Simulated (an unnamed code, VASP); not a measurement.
# AlAs in two plane-wave programs

One calculation is typed for both programs; each brings its own data sets. How far apart do they land? The cell is taken from a series of runs on this material, whose earlier steps may have relaxed, scaled, displaced or heated it; both programs get it as it stands.

Calculated with the unnamed code; plane waves, with VASP 6.6.1 beside it; LDA.

## Step 1: The structure

It takes space group Imm2 (No. 44, orthorhombic). Conventional cell: a = 3.979 Å, b = 4.100 Å, c = 5.542 Å, α = 90.00°, β = 90.00°, γ = 90.00°. Nearest to Al lie 4 As at 2.44 to 2.46 Å. Nearest to As lie 4 Al at 2.44 to 2.46 Å. Farther neighbours are not listed.

Structure file:

```cif
data_structure
_symmetry_space_group_name_H-M 'P 1'
_symmetry_Int_Tables_number 1
_cell_length_a 3.9797
_cell_length_b 3.9797
_cell_length_c 4.0996
_cell_angle_alpha 58.998
_cell_angle_beta 58.998
_cell_angle_gamma 59.984
_cell_volume 45.20
loop_
_atom_site_label
_atom_site_type_symbol
_atom_site_fract_x
_atom_site_fract_y
_atom_site_fract_z
_atom_site_occupancy
Al1 Al 0.99771 0.99771 0.00229 1
As2 As 0.75229 0.75229 0.74771 1
```

## Step 2: VASP: zone-centre phonons, LDA

Second derivatives magnify differences that forces hide, and they need a tight electronic threshold.

Lines of VASP's logs that name or quote its potential files are left out.

Contents of INCAR:

```
SYSTEM = AlAs
PREC = Accurate
ENCUT = 500
EDIFF = 1E-08
NELM = 120
ISMEAR = 0
SIGMA = 0.01
LREAL = .FALSE.
ALGO = Normal
GGA = CA
NBANDS = 10
LORBIT = 11
LWAVE = .FALSE.
LCHARG = .FALSE.
ISIF = 2
IBRION = 8
LASPH = .TRUE.
GGA_COMPAT = .FALSE.
EFERMI = MIDGAP
KPAR = 2
```

Contents of POSCAR:

```
AlAs
1.0
    0.0427464391      2.8561233749      2.7710285432
    2.8561233749      0.0427464391      2.7710285432
    2.8988698139      2.8988698139     -0.0000000001
Al As
1 1
Direct
    0.9977068957      0.9977068957      0.0022931043
    0.7522931043      0.7522931043      0.7477068957
```

Contents of KPOINTS:

```
Automatic mesh
0
Gamma
12 12 12
0 0 0
```

The projector-augmented-wave data sets are Al and As (LDA family, release 64).

Launch:

```
> mpirun -np 2 vasp_std
```

Numbers of over 12 decimals in the logs are rounded to 6 here.

The program printed:

```text
[banner, memory and clock lines left out]
running    2 mpi-ranks, on    1 nodes
 distrk:  each k-point on    1 cores,    2 groups
 distr:  one band on    1 cores,    1 groups

 POSCAR found type information on POSCAR AlAs
 POSCAR found :  2 types and       2 ions
 LDA part: xc-table for (Slater(with rela. corr.)+CA(PZ))
 , standard interpolation
 POSCAR, INCAR and KPOINTS ok, starting setup
 FFT: planning ... GRIDC
 FFT: planning ... GRID_SOFT
 FFT: planning ... GRID
 WAVECAR not read
 entering main loop
       N       E                     dE             d eps       ncg     rms          rms(c)
DAV:   1     0.128519034645E+02    0.12852E+02   -0.29897E+03  5632   0.583E+02
DAV:   2    -0.987466635518E+01   -0.22727E+02   -0.21581E+02  7208   0.893E+01
DAV:   3    -0.108155901756E+02   -0.94092E+00   -0.93926E+00  6932   0.190E+01
DAV:   4    -0.108221832974E+02   -0.65931E-02   -0.65926E-02  6654   0.187E+00
DAV:   5    -0.108222579197E+02   -0.74622E-04   -0.74622E-04  6708   0.194E-01    0.337E+00
DAV:   6    -0.105644594515E+02    0.25780E+00   -0.43242E-01  6046   0.253E+00    0.190E+00
DAV:   7    -0.105077638703E+02    0.56696E-01   -0.19161E-01  6714   0.179E+00    0.664E-01
DAV:   8    -0.105041562732E+02    0.36076E-02   -0.13781E-02  6032   0.574E-01    0.922E-02
DAV:   9    -0.105041126149E+02    0.43658E-04   -0.79446E-04  6266   0.152E-01    0.424E-02
DAV:  10    -0.105041242929E+02   -0.11678E-04   -0.37843E-05  6184   0.339E-02    0.109E-02
DAV:  11    -0.105041256476E+02   -0.13547E-05   -0.30548E-06  6718   0.103E-02    0.630E-03
DAV:  12    -0.105041252813E+02    0.36632E-06   -0.14094E-06  6080   0.491E-03    0.744E-04
DAV:  13    -0.105041252878E+02   -0.65802E-08   -0.49772E-08  6588   0.146E-03
   1 F= -.10504125E+02 E0= -.10504125E+02  d E =0.000000E+00
 Linear response reoptimize wavefunctions to high precision
DAV:   1    -0.105041252883E+02   -0.42576E-09   -0.13060E-09  6124   0.223E-04
DAV:   2    -0.105041252883E+02   -0.19213E-10   -0.85200E-11  3112   0.577E-05
 Linear response DOF=           4
 Linear response progress:
  Degree of freedom:   1/  4
       N       E                     dE             d eps       ncg     rms          rms(c)
RMM:   1    -0.712855562235E-02   -0.71286E-02    0.73489E-04 41901   0.543E-01
RMM:   2    -0.594676165641E-02    0.11818E-02   -0.49265E-04 26891   0.135E-01    0.492E-02
RMM:   3    -0.588786720974E-02    0.58894E-04   -0.14774E-05 29002   0.246E-02    0.298E-02
RMM:   4    -0.585555669264E-02    0.32311E-04   -0.97007E-06 28358   0.201E-02    0.225E-03
RMM:   5    -0.584815853794E-02    0.73982E-05   -0.29886E-07 29905   0.293E-03    0.671E-04
RMM:   6    -0.584550339352E-02    0.26551E-05   -0.12155E-08 29864   0.843E-04    0.230E-04
RMM:   7    -0.584507883280E-02    0.42456E-06   -0.12198E-09 30057   0.227E-04    0.419E-05
RMM:   8    -0.584504846946E-02    0.30363E-07    0.14382E-08 30552   0.396E-05    0.174E-05
RMM:   9    -0.584505604449E-02   -0.75750E-08   -0.14627E-09 30736   0.167E-05    0.250E-06
 first order change of Fermi-energy   0.31155E-05
 force on displaced ion       1 direction 1 :  -9.213   0.227   0.000
 Linear response progress:
  Degree of freedom:   2/  4
       N       E                     dE             d eps       ncg     rms          rms(c)
RMM:   1    -0.684120319579E-02   -0.68412E-02    0.96702E-04 12995   0.529E-01
RMM:   2    -0.583841544382E-02    0.10028E-02   -0.45987E-04  8682   0.132E-01    0.485E-02
RMM:   3    -0.577062167632E-02    0.67794E-04   -0.12071E-05  9251   0.240E-02    0.296E-02
RMM:   4    -0.572553802876E-02    0.45084E-04   -0.86239E-06  9080   0.199E-02    0.208E-03
RMM:   5    -0.571864126427E-02    0.68968E-05   -0.23706E-07  9527   0.271E-03    0.731E-04
RMM:   6    -0.571585124349E-02    0.27900E-05   -0.26138E-08  9494   0.821E-04    0.249E-04
RMM:   7    -0.571537525805E-02    0.47599E-06   -0.59985E-09  9582   0.211E-04    0.653E-05
RMM:   8    -0.571536413430E-02    0.11124E-07   -0.10712E-09  9656   0.506E-05    0.142E-05
RMM:   9    -0.571535882881E-02    0.53055E-08    0.50320E-11  9914   0.135E-05    0.391E-06
 first order change of Fermi-energy   0.49261E+00
 force on displaced ion       1 direction 3 :  -0.000  -0.000  -9.069
 Linear response progress:
  Degree of freedom:   3/  4
       N       E                     dE             d eps       ncg     rms          rms(c)
RMM:   1    -0.460824258248E-01   -0.46082E-01    0.85901E-02 40627   0.118E+00
RMM:   2    -0.461397664916E-01   -0.57341E-04   -0.91374E-04 27837   0.201E-01    0.882E-02
RMM:   3    -0.462833730225E-01   -0.14361E-03   -0.77618E-05 28714   0.444E-02    0.497E-02
RMM:   4    -0.466505462587E-01   -0.36717E-03   -0.64928E-05 28221   0.392E-02    0.637E-03
RMM:   5    -0.466436607631E-01    0.68855E-05   -0.19112E-06 29618   0.780E-03    0.218E-03
RMM:   6    -0.466385744705E-01    0.50863E-05   -0.10129E-08 30548   0.113E-03    0.126E-03
RMM:   7    -0.466356542620E-01    0.29202E-05    0.79926E-09 30170   0.370E-04    0.179E-04
RMM:   8    -0.466355723404E-01    0.81922E-07    0.15510E-08 30988   0.848E-05    0.179E-05
RMM:   9    -0.466355922890E-01   -0.19949E-07    0.28304E-08 31178   0.248E-05    0.323E-06
RMM:  10    -0.466356048894E-01   -0.12600E-07    0.98669E-09 31911   0.107E-05    0.224E-06
RMM:  11    -0.466356046460E-01    0.24339E-09    0.11056E-08 27505   0.834E-06    0.501E-07
 first order change of Fermi-energy   0.52828E-04
 force on displaced ion       2 direction 1 :  -9.212   0.228   0.000
 Linear response progress:
  Degree of freedom:   4/  4
       N       E                     dE             d eps       ncg     rms          rms(c)
RMM:   1    -0.458936455831E-01   -0.45894E-01    0.83296E-02 12793   0.117E+00
RMM:   2    -0.459963827533E-01   -0.10274E-03   -0.87642E-04  8939   0.197E-01    0.854E-02
RMM:   3    -0.461336900273E-01   -0.13731E-03   -0.68204E-05  9210   0.425E-02    0.484E-02
RMM:   4    -0.464854316347E-01   -0.35174E-03   -0.57087E-05  9072   0.374E-02    0.609E-03
RMM:   5    -0.464795660887E-01    0.58655E-05   -0.17632E-06  9479   0.717E-03    0.210E-03
RMM:   6    -0.464739605537E-01    0.56055E-05   -0.39232E-08  9717   0.106E-03    0.115E-03
RMM:   7    -0.464716152307E-01    0.23453E-05   -0.12617E-09  9691   0.338E-04    0.205E-04
RMM:   8    -0.464713304316E-01    0.28480E-06   -0.12540E-09  9879   0.954E-05    0.245E-05
RMM:   9    -0.464712765352E-01    0.53896E-07   -0.36974E-10 10001   0.246E-05    0.134E-05
RMM:  10    -0.464713148839E-01   -0.38349E-07    0.90944E-11 10078   0.133E-05    0.166E-06
RMM:  11    -0.464713153717E-01   -0.48787E-09   -0.87214E-10  8353   0.790E-06    0.789E-07
 first order change of Fermi-energy  -0.49209E+00
 force on displaced ion       2 direction 3 :  -0.000  -0.000  -9.068
 Linear response finished
```

Parts of OUTCAR (step 2):

```text
ion  position               nearest neighbor table
   1  0.998  0.998  0.002-   2 2.44   2 2.44   2 2.46   2 2.46
   2  0.752  0.752  0.748-   1 2.44   1 2.44   1 2.46   1 2.46

  LATTYP: Found a body centered orthorhombic cell.
 ALAT       =     3.9787158187
 B/A-ratio  =     1.0303879928
 C/A-ratio  =     1.3929260945

 Subroutine GETGRP returns: Found  4 space group operations
 (whereof  4 operations were pure point group operations)

The static configuration has the point symmetry C_2v.

 Found    280 irreducible k-points:

   k-points           NKPTS =    280   k-points in BZ     NKDIM =    280   number of bands    NBANDS=     10

   dimension x,y,z NGX =    30 NGY =   30 NGZ =   30
   dimension x,y,z NGXF=    60 NGYF=   60 NGZF=   60

   ENCUT  =  500.0 eV  36.75 Ry    6.06 a.u.   7.26  7.26  7.47*2*pi/ulx,y,z

   NELECT =       8.0000    total number of electrons

 k-points in reciprocal lattice and weights: Automatic mesh
   0.00000000  0.00000000  0.00000000       0.001
   0.08333333 -0.00000000  0.00000000       0.002
   0.16666667  0.00000000  0.00000000       0.002
   0.25000000 -0.00000000 -0.00000000       0.002
   0.33333333 -0.00000000 -0.00000000       0.002
   0.41666667 -0.00000000 -0.00000000       0.002
   0.50000000 -0.00000000 -0.00000000       0.001
   0.08333333  0.08333333  0.00000000       0.001
   0.16666667  0.08333333  0.00000000       0.002
[...]
0.25000000  0.25000000  0.50000000       0.001
  -0.25000000  0.25000000  0.50000000       0.001

 average (electrostatic) potential at core
       1 -74.3485       2 -52.9744

  Total       -0.3383478     -0.3383478      0.0914490     -0.4383689      0.0000000      0.0000000
  in kB      -11.9935103    -11.9935103      3.2416177    -15.5389850      0.0000000      0.0000000
  external PRESSURE =      -6.9151343 kB  Pullay stress =       0.0000000 kB

  energy-cutoff  :      500.00
  volume of cell :       45.20
      direct lattice vectors                 reciprocal lattice vectors
     0.042746439  2.856123375  2.771028543    -0.177722364  0.177722364  0.180438416
     2.856123375  0.042746439  2.771028543     0.177722364 -0.177722364  0.180438416
     2.898869814  2.898869814 -0.000000000     0.172481012  0.172481012 -0.180438416

 POSITION                                       TOTAL-FORCE (eV/Angst)
 -----------------------------------------------------------------------------------
      2.89887      2.89887      5.52935        -0.000000     -0.000000     -0.004463
      4.34830      4.34830      4.16925         0.000000      0.000000      0.004463
 -----------------------------------------------------------------------------------
    total drift:                                0.000000      0.000000      0.000035

 Eigenvectors and eigenvalues of the dynamical matrix
 ----------------------------------------------------

   1 f  =   10.784151 THz    67.758819 2PiTHz  359.720559 cm-1    44.599645 meV
             X         Y         Z           dx          dy          dz
      2.898870  2.898870  5.529349    -0.606308    0.606308    0.000000
      4.348305  4.348305  4.169251     0.363856   -0.363856   -0.000000

   2 f  =   10.570116 THz    66.413999 2PiTHz  352.581126 cm-1    43.714469 meV
             X         Y         Z           dx          dy          dz
      2.898870  2.898870  5.529349     0.000000    0.000000    0.857457
      4.348305  4.348305  4.169251    -0.000000   -0.000000   -0.514555

   3 f  =   10.521778 THz    66.110279 2PiTHz  350.968726 cm-1    43.514557 meV
             X         Y         Z           dx          dy          dz
      2.898870  2.898870  5.529349     0.606325    0.606325   -0.000000
      4.348305  4.348305  4.169251    -0.363828   -0.363828    0.000000

   4 f/i=    0.000056 THz     0.000355 2PiTHz    0.001884 cm-1     0.000234 meV
             X         Y         Z           dx          dy          dz
      2.898870  2.898870  5.529349     0.000000   -0.000000    0.514555
      4.348305  4.348305  4.169251     0.000000   -0.000000    0.857457

   5 f/i=    0.000126 THz     0.000794 2PiTHz    0.004215 cm-1     0.000523 meV
             X         Y         Z           dx          dy          dz
      2.898870  2.898870  5.529349    -0.363856    0.363856    0.000000
      4.348305  4.348305  4.169251    -0.606308    0.606308    0.000000

   6 f/i=    0.000361 THz     0.002270 2PiTHz    0.012050 cm-1     0.001494 meV
             X         Y         Z           dx          dy          dz
      2.898870  2.898870  5.529349    -0.363828   -0.363828   -0.000000
      4.348305  4.348305  4.169251    -0.606325   -0.606325   -0.000000

 ELASTIC MODULI CONTR FROM IONIC RELAXATION (kBar)
 Direction    XX          YY          ZZ          XY          YZ          ZX
 --------------------------------------------------------------------------------
 XX          -1.0685     -1.0685     -2.0728     15.6524      0.0000     -0.0000
 YY          -1.0685     -1.0685     -2.0728     15.6524     -0.0000      0.0000
 ZZ          -2.0728     -2.0728     -4.0210     30.3644      0.0000      0.0000
 XY          15.6524     15.6524     30.3644   -229.2960      0.0000      0.0000
 YZ           0.0000     -0.0000      0.0000      0.0000   -221.4674     33.1224
 ZX          -0.0000      0.0000      0.0000      0.0000     33.1224   -211.9654
 --------------------------------------------------------------------------------
```

[end of part 1 of 2]

[Lines on the potential files, build, host, timing and source positions are cut from VASP's logs without a mark.]

[Logs are printed without paths, hosts, clocks, repeated set-up lines and the standing remarks that a program may print on its own settings, such as how far it seeks lower states.]

[Hosts, paths, dates, database ids (printed as entryN), source tags and the programs' standing remarks are cut or masked in the printed files.]

[VASP runs that did not converge can be left out without a line of their own.]
